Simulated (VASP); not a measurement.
# YPO4 (I4_1/amd) in VASP: a series of runs, part 2 of 2

VASP 6.6.1. The steps go on from the part before.

## 3. Single point, PBE0

Contents of POSCAR:

```
YPO4
1.0
    0.0000000000      6.8918145300      6.0013782900
    6.8918145300      0.0000000000      6.0013782900
    6.8918145300      6.8918145300      0.0000000000
Y P O
8 8 32
Direct
    0.0000000000      0.0000000000      0.0000000000
    0.2500000000      0.2500000000      0.2500000000
    0.5000000000      0.5000000000      0.5000000000
    0.7500000000      0.7500000000      0.7500000000
    0.1250000000      0.6250000000      0.8750000000
    0.3750000000      0.8750000000      0.1250000000
    0.6250000000      0.1250000000      0.3750000000
    0.8750000000      0.3750000000      0.6250000000
    0.1250000000      0.6250000000      0.3750000000
    0.3750000000      0.8750000000      0.6250000000
    0.6250000000      0.1250000000      0.8750000000
    0.8750000000      0.3750000000      0.1250000000
    0.0000000000      0.0000000000      0.5000000000
    0.2500000000      0.2500000000      0.7500000000
    0.5000000000      0.5000000000      0.0000000000
    0.7500000000      0.7500000000      0.2500000000
    0.0816650000      0.2570990000      0.7429010000
    0.3316650000      0.5070990000      0.9929010000
    0.5816650000      0.7570990000      0.2429010000
    0.8316650000      0.0070990000      0.4929010000
    0.2066650000      0.8820990000      0.7933350000
    0.4566650000      0.1320990000      0.0433350000
    0.7066650000      0.3820990000      0.2933350000
    0.9566650000      0.6320990000      0.5433350000
    0.1320990000      0.4566650000      0.3679010000
    0.3820990000      0.7066650000      0.6179010000
    0.6320990000      0.9566650000      0.8679010000
    0.8820990000      0.2066650000      0.1179010000
    0.0070990000      0.8316650000      0.6683350000
    0.2570990000      0.0816650000      0.9183350000
    0.5070990000      0.3316650000      0.1683350000
    0.7570990000      0.5816650000      0.4183350000
    0.1683350000      0.9929010000      0.3316650000
    0.4183350000      0.2429010000      0.5816650000
    0.6683350000      0.4929010000      0.8316650000
    0.9183350000      0.7429010000      0.0816650000
    0.0433350000      0.3679010000      0.1320990000
    0.2933350000      0.6179010000      0.3820990000
    0.5433350000      0.8679010000      0.6320990000
    0.7933350000      0.1179010000      0.8820990000
    0.1179010000      0.7933350000      0.2066650000
    0.3679010000      0.0433350000      0.4566650000
    0.6179010000      0.2933350000      0.7066650000
    0.8679010000      0.5433350000      0.9566650000
    0.2429010000      0.4183350000      0.7570990000
    0.4929010000      0.6683350000      0.0070990000
    0.7429010000      0.9183350000      0.2570990000
    0.9929010000      0.1683350000      0.5070990000
```

Contents of INCAR.step1:

```
SYSTEM = YPO4
PREC = Accurate ; ENCUT = 520
EDIFF = 1E-5 ; ISMEAR = 0
SIGMA = 0.01 ; LREAL = Auto
LASPH = .TRUE. ; NELM = 80
ALGO = Normal ; ISIF = 2
LWAVE = .TRUE. ; LCHARG = .FALSE.
NBANDS = 190 ; GGA = PE
LUSENCCL = .FALSE.
```

Contents of INCAR.step2:

```
SYSTEM = YPO4
PREC = Accurate ; ENCUT = 520
EDIFF = 1E-7 ; ISMEAR = 0
SIGMA = 0.01 ; LREAL = Auto
LASPH = .TRUE. ; NELM = 80
ALGO = Normal ; ISIF = 2
LWAVE = .FALSE. ; LCHARG = .FALSE.
GGA = PE ; LHFCALC = .TRUE.
AEXX = 0.25 ; PRECFOCK = Fast
NBANDS = 190 ; ISTART = 1
LUSENCCL = .FALSE.
```

Contents of KPOINTS:

```
regular mesh
0
G
  1 1 1
  0 0 0
```

Potentials or basis: VASP PAW PBE potentials, release 64 (Y_sv, P, O).

Run with:

```
$ cat potpaw_PBE.64/Y_sv/POTCAR potpaw_PBE.64/P/POTCAR potpaw_PBE.64/O/POTCAR > POTCAR
$ cp INCAR.step1 INCAR
$ mpirun -np 1 vasp_gam > vasp.out
$ cp INCAR.step2 INCAR
$ mpirun -np 1 vasp_gam > vasp.out
```

OUTCAR:

```text
SYSTEM = YPO4
   PREC = Accurate
   ENCUT = 520
   EDIFF = 1E-7
   ISMEAR = 0
   LREAL = Auto
   LASPH = .TRUE.
   NELM = 80
   ISIF = 2
   GGA = PE
   LHFCALC = .TRUE.
   AEXX = 0.25
   PRECFOCK = Fast
   ISTART = 1

 ion  position               nearest neighbor table
   1  0.000  0.000  0.000-  21 2.30  28 2.30  40 2.30  41 2.30  36 2.37  17 2.37  30 2.37  47 2.37
                            14 3.00  16 3.00   7 3.76   8 3.76   5 3.76   6 3.76
   2  0.250  0.250  0.250-  22 2.30  25 2.30  37 2.30  42 2.30  33 2.37  18 2.37  31 2.37  48 2.37
                            13 3.00  15 3.00   7 3.76   8 3.76   5 3.76   6 3.76
   3  0.500  0.500  0.500-  23 2.30  26 2.30  38 2.30  43 2.30  34 2.37  19 2.37  32 2.37  45 2.37
[... 456 lines left out ...]
  external PRESSURE =     -23.9530584 kB  Pullay stress =       0.0000000 kB

 VOLUME and BASIS-vectors are now :
 -----------------------------------------------------------------------------
  energy-cutoff  :      520.00
  volume of cell :      570.10
      direct lattice vectors                 reciprocal lattice vectors
     0.000000000  6.891814530  6.001378290    -0.072549834  0.072549834  0.083314195
     6.891814530  0.000000000  6.001378290     0.072549834 -0.072549834  0.083314195
     6.891814530  6.891814530  0.000000000     0.072549834  0.072549834 -0.083314195

 POSITION                                       TOTAL-FORCE (eV/Angst)
 -----------------------------------------------------------------------------------
      0.00000      0.00000      0.00000        -0.000000      0.000000     -0.000000
      3.44591      3.44591      3.00069        -0.000000      0.000000     -0.000000
      6.89181      6.89181      6.00138        -0.000000      0.000000     -0.000000
     10.33772     10.33772      9.00207        -0.000000      0.000000     -0.000000
     10.33772      6.89181      4.50103        -0.000000      0.000000     -0.000000
      6.89181      3.44591      7.50172        -0.000000      0.000000     -0.000000
[... 40 lines left out ...]
      8.10087      6.89181      9.96971        -0.613655      0.000000     -0.496848
      4.65497     10.33772      6.96902        -0.613655      0.000000     -0.496848
 -----------------------------------------------------------------------------------
    total drift:                                0.000317     -0.000316      0.000000

  FREE ENERGIE OF THE ION-ELECTRON SYSTEM (eV)
  ---------------------------------------------------
  free  energy   TOTEN  =      -520.7615489873 eV

  energy  without entropy=     -520.7615489873  energy(sigma->0) =     -520.76154899
```

OUTCAR.step1:

```text
SYSTEM = YPO4
   PREC = Accurate
   ENCUT = 520
   EDIFF = 1E-5
   ISMEAR = 0
   LREAL = Auto
   LASPH = .TRUE.
   NELM = 80
   ISIF = 2
[... 474 lines left out ...]
      6.89181      3.44591      7.50172         0.000000      0.000000      0.000000
[... 40 lines left out ...]
      8.10087      6.89181      9.96971         0.008329      0.000000     -0.060765
      4.65497     10.33772      6.96902         0.008329      0.000000     -0.060765
 -----------------------------------------------------------------------------------
    total drift:                               -0.000073      0.000073      0.000000

  FREE ENERGIE OF THE ION-ELECTRON SYSTEM (eV)
  ---------------------------------------------------
  free  energy   TOTEN  =      -399.2656437675 eV

  energy  without entropy=     -399.2656437675  energy(sigma->0) =     -399.26564377
```

OSZICAR.step1:

```text
N       E                     dE             d eps       ncg     rms          rms(c)
DAV:   1     0.353719006696E+04    0.35372E+04   -0.20011E+05   380   0.176E+03
DAV:   2    -0.143941885233E+03   -0.36811E+04   -0.35429E+04   482   0.467E+02
DAV:   3    -0.437692202374E+03   -0.29375E+03   -0.29242E+03   448   0.135E+02
DAV:   4    -0.454265593699E+03   -0.16573E+02   -0.16559E+02   560   0.245E+01
DAV:   5    -0.455027399317E+03   -0.76181E+00   -0.76164E+00   544   0.513E+00    0.108E+02
DAV:   6    -0.398212640640E+03    0.56815E+02   -0.26685E+02   448   0.369E+01    0.891E+01
DAV:   7    -0.399280385011E+03   -0.10677E+01   -0.22527E+01   528   0.999E+00    0.496E+01
DAV:   8    -0.399348498054E+03   -0.68113E-01   -0.38931E+00   464   0.471E+00    0.113E+01
DAV:   9    -0.399262439385E+03    0.86059E-01   -0.11730E+00   472   0.246E+00    0.134E+00
DAV:  10    -0.399264157474E+03   -0.17181E-02   -0.10862E-01   488   0.870E-01    0.660E-01
DAV:  11    -0.399265147161E+03   -0.98969E-03   -0.89280E-03   456   0.219E-01    0.311E-01
DAV:  12    -0.399265483541E+03   -0.33638E-03   -0.95340E-04   504   0.704E-02    0.123E-01
DAV:  13    -0.399265639756E+03   -0.15622E-03   -0.72130E-04   496   0.862E-02    0.706E-02
DAV:  14    -0.399265643768E+03   -0.40113E-05   -0.85033E-05   416   0.208E-02
   1 F= -.39926564E+03 E0= -.39926564E+03  d E =-.218235E-59
```

Run time: 6.4 min. Hardware: 1 × NVIDIA H100 80GB with 1 thread of AMD EPYC 7R13 (Zen 3), shared host; peak memory 1.6 GiB.

Results:

| Item | Value |
| --- | --- |
| Free energy | -520.7615 eV |
| Pressure | -2.4 GPa |
| Largest force | 0.790 eV/Å |
| Band gap on the k mesh | 8.86 eV |

Forces on the atoms (eV/Å):
```
Y    0.000  0.000  0.000
Y    0.000  0.000  0.000
Y    0.000  0.000  0.000
Y    0.000  0.000  0.000
Y    0.000  0.000  0.000
Y    0.000  0.000  0.000
Y    0.000  0.000  0.000
Y    0.000  0.000  0.000
P    0.000  0.000  0.000
P    0.000  0.000  0.000
P    0.000  0.000  0.000
P    0.000  0.000  0.000
P    0.000  0.000  0.000
P    0.000  0.000  0.000
P    0.000  0.000  0.000
P    0.000  0.000  0.000
O    0.000  0.614  0.497
O    0.000  0.614  0.497
O    0.000  0.614  0.497
O    0.000  0.614  0.497
O   -0.614  0.000  0.497
O   -0.614  0.000  0.497
O   -0.614  0.000  0.497
O   -0.614  0.000  0.497
O    0.614  0.000  0.497
O    0.614  0.000  0.497
O    0.614  0.000  0.497
O    0.614  0.000  0.497
O    0.000 -0.614  0.497
O    0.000 -0.614  0.497
O    0.000 -0.614  0.497
O    0.000 -0.614  0.497
O    0.614  0.000 -0.497
O    0.614  0.000 -0.497
O    0.614  0.000 -0.497
O    0.614  0.000 -0.497
O    0.000 -0.614 -0.497
O    0.000 -0.614 -0.497
O    0.000 -0.614 -0.497
O    0.000 -0.614 -0.497
O    0.000  0.614 -0.497
O    0.000  0.614 -0.497
O    0.000  0.614 -0.497
O    0.000  0.614 -0.497
O   -0.614  0.000 -0.497
O   -0.614  0.000 -0.497
O   -0.614  0.000 -0.497
O   -0.614  0.000 -0.497
```

Stress tensor (GPa, compression positive):
```
-2.47  0.00  0.00
 0.00 -2.47  0.00
 0.00  0.00 -2.24
```

Caveat: the k points lie up to 0.83 Å⁻¹ apart; the PAW data sets were made with another functional, which shifts forces and pressure a little. A k mesh can miss the band edges.
